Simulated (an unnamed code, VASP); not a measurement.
MgRh: VASP beside the unnamed code

```
Mg Rh
1.0
     3.09920    0.00000    0.00000
     0.00000    3.09920    0.00000
     0.00000    0.00000    3.09920
Mg Rh
1 1
Direct
  0.00000 0.00000 0.00000
  0.50000 0.50000 0.50000
```

Alike in both runs: task single point; functional PBE; k mesh 13 × 13 × 13; occupations fermi-dirac, width 0.05 eV; no spin polarisation.

|  | VASP | unnamed code |
| --- | --- | --- |
| version | VASP 6.6.1 | unnamed code |
| potentials or method | VASP PAW PBE potentials, release 64 (Mg, Rh_pv), cutoff 520 eV | all-electron LAPW, scalar-relativistic |

|  | VASP | unnamed code | unnamed code less VASP |
| --- | --- | --- | --- |
| pressure (GPa) | 2.7 | 2.7 | +0.02 |

The unnamed code ran all-electron here, so the differences hold the error of VASP's frozen core and of both bases.
